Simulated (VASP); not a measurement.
LiCl, 4 atoms in the cell. It takes space group Cmcm (No. 63, orthorhombic). Conventional cell: a = 3.940 Å, b = 6.897 Å, c = 9.209 Å, α = 90.00°, β = 90.00°, γ = 90.00°. Li (site symmetry m2m) is surrounded by 3 Cl at 2.29 Å. Cl (site symmetry m2m) is surrounded by 3 Li at 2.29 Å. The cell was built by a generator and needn't be a form met in nature.

```yaml
Program: VASP 6.6.1
Task: single point
Functional: PBE
Potentials_or_basis: VASP PAW PBE potentials, release 64 (Li_sv, Cl)
Cutoff: 520 eV
k_mesh: 8 × 8 × 4
Occupations: gaussian, width 0.02 eV
Spin: no spin polarisation
Dipole_correction: no
Further_INCAR_settings: ALGO = Normal; EDIFF = 1e-07; NBANDS = 18
```

Potentials or basis: VASP PAW PBE potentials, release 64 (Li_sv, Cl).

Run with:

```bash
$ cat potpaw_PBE.64/Li_sv/POTCAR potpaw_PBE.64/Cl/POTCAR > POTCAR
$ mpirun -np 1 vasp_std > vasp.out
```

Hardware: 1 thread of Intel(R) Xeon(R) Platinum 8175M CPU @ 2.50GHz (Skylake/Cascade Lake) (shared host).

Problem. Estimate the wall time of this run.

Solution. It took 2.5 min on 1 thread of Intel(R) Xeon(R) Platinum 8175M CPU @ 2.50GHz (Skylake/Cascade Lake), with other jobs on the host, peak memory 0.29 GiB. Counts: scf iterations 15, k points 63.
